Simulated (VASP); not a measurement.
A run of VASP 6.6.1 is set up as follows.

INCAR

```
PREC = Accurate
ENCUT = 520
EDIFF = 1E-7
ISMEAR = 0
SIGMA = 0.1
LREAL = False
LASPH = True
NELM = 100
ALGO = Normal
ISIF = 2
LWAVE = False
LCHARG = True
GGA = PS
LELF = True
LVHAR = True
NBANDS = 23
```

Contents of KPOINTS:

```
regular mesh
0
Gamma
  12 12 8
```

Contents of POSCAR:

```
SbPd
1.0
    4.0876598454      0.0000000000      0.0000000000
   -2.0438299227      3.5400172682      0.0000000000
    0.0000000000      0.0000000000      5.5724367382
Sb Pd
2 2
Direct
    0.3333333333      0.6666666667      0.2500000000
    0.6666666667      0.3333333333      0.7500000000
    0.0000000000      0.0000000000      0.0000000000
    0.0000000000      0.0000000000      0.5000000000
```

Potentials or basis: VASP PAW PBE potentials, release 64 (Sb, Pd).

Run with:

```bash
$ cat potpaw_PBE.64/Sb/POTCAR potpaw_PBE.64/Pd/POTCAR > POTCAR
$ mpirun -np 1 vasp_std > vasp.out
```

**Question.** Estimate the pressure.

**Answer.** -0.2 GPa.

**Question.** Estimate the band gap on the k mesh.

**Answer.** Zero (bands 15 and 16 overlap by 4.07 eV).

Caveat: the PAW data sets were made with another functional, which shifts forces and pressure a little; spin-orbit coupling is left out, which moves the levels of the heavy elements.

Timing: the PBEsol single point behind this (4 atoms in its input) took 80 s of wall time on one MPI rank of AMD EPYC 9R45 (Zen 5). The host was shared with other jobs.
